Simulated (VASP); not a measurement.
## LaPd3: single point with PBE

Crystal: LaPd3.

```
La Pd
1.0
     4.22800    0.00000    0.00000
     0.00000    4.22800    0.00000
     0.00000    0.00000    4.22800
La Pd
1 3
Cartesian
  4.2096 0.0864 0.0047
  0.1006 2.1230 2.1368
  2.1406 0.0723 2.1225
  2.0869 2.1551 4.2092
```

```
Program             : VASP 6.6.1
Task                : single point
Functional          : PBE
Potentials or basis : VASP PAW PBE potentials, release 64 (La, Pd)
Cutoff              : 520 eV
k mesh              : 3 × 3 × 3
Occupations         : methfessel-paxton, width 0.05 eV
Spin                : no spin polarisation
```

```yaml
Pressure: 0.2 GPa
Largest_force: 0.468 eV/Å
Band_gap_on_the_k_mesh: none (metal or under the smearing width)
```

Forces in eV/Å, atoms in the order of the input:
```
La   0.088 -0.331  0.063
Pd  -0.310  0.325 -0.129
Pd  -0.025 -0.153 -0.047
Pd   0.247  0.158  0.114
```

Stress tensor (GPa, compression positive):
```
 0.19 -0.12  0.19
-0.12  0.14  0.00
 0.19  0.00  0.31
```

Levels at points of the mesh, in eV from the Fermi level:
```
           k point  band 18  band 19  band 20  band 21  band 22  band 23
(0.00, 0.00, 0.00)    -0.32    -0.31    -0.30     2.72     2.73     2.73
```

It took 33 s on 1 thread of Intel(R) Xeon(R) Platinum 8259CL CPU @ 2.50GHz (Skylake/Cascade Lake) (shared host), peak memory 0.19 GiB.

Caveat: the k mesh is coarse (spacing up to 0.50 Å⁻¹), so the values aren't converged. The run has no spin-orbit coupling, so splittings on La are missing.
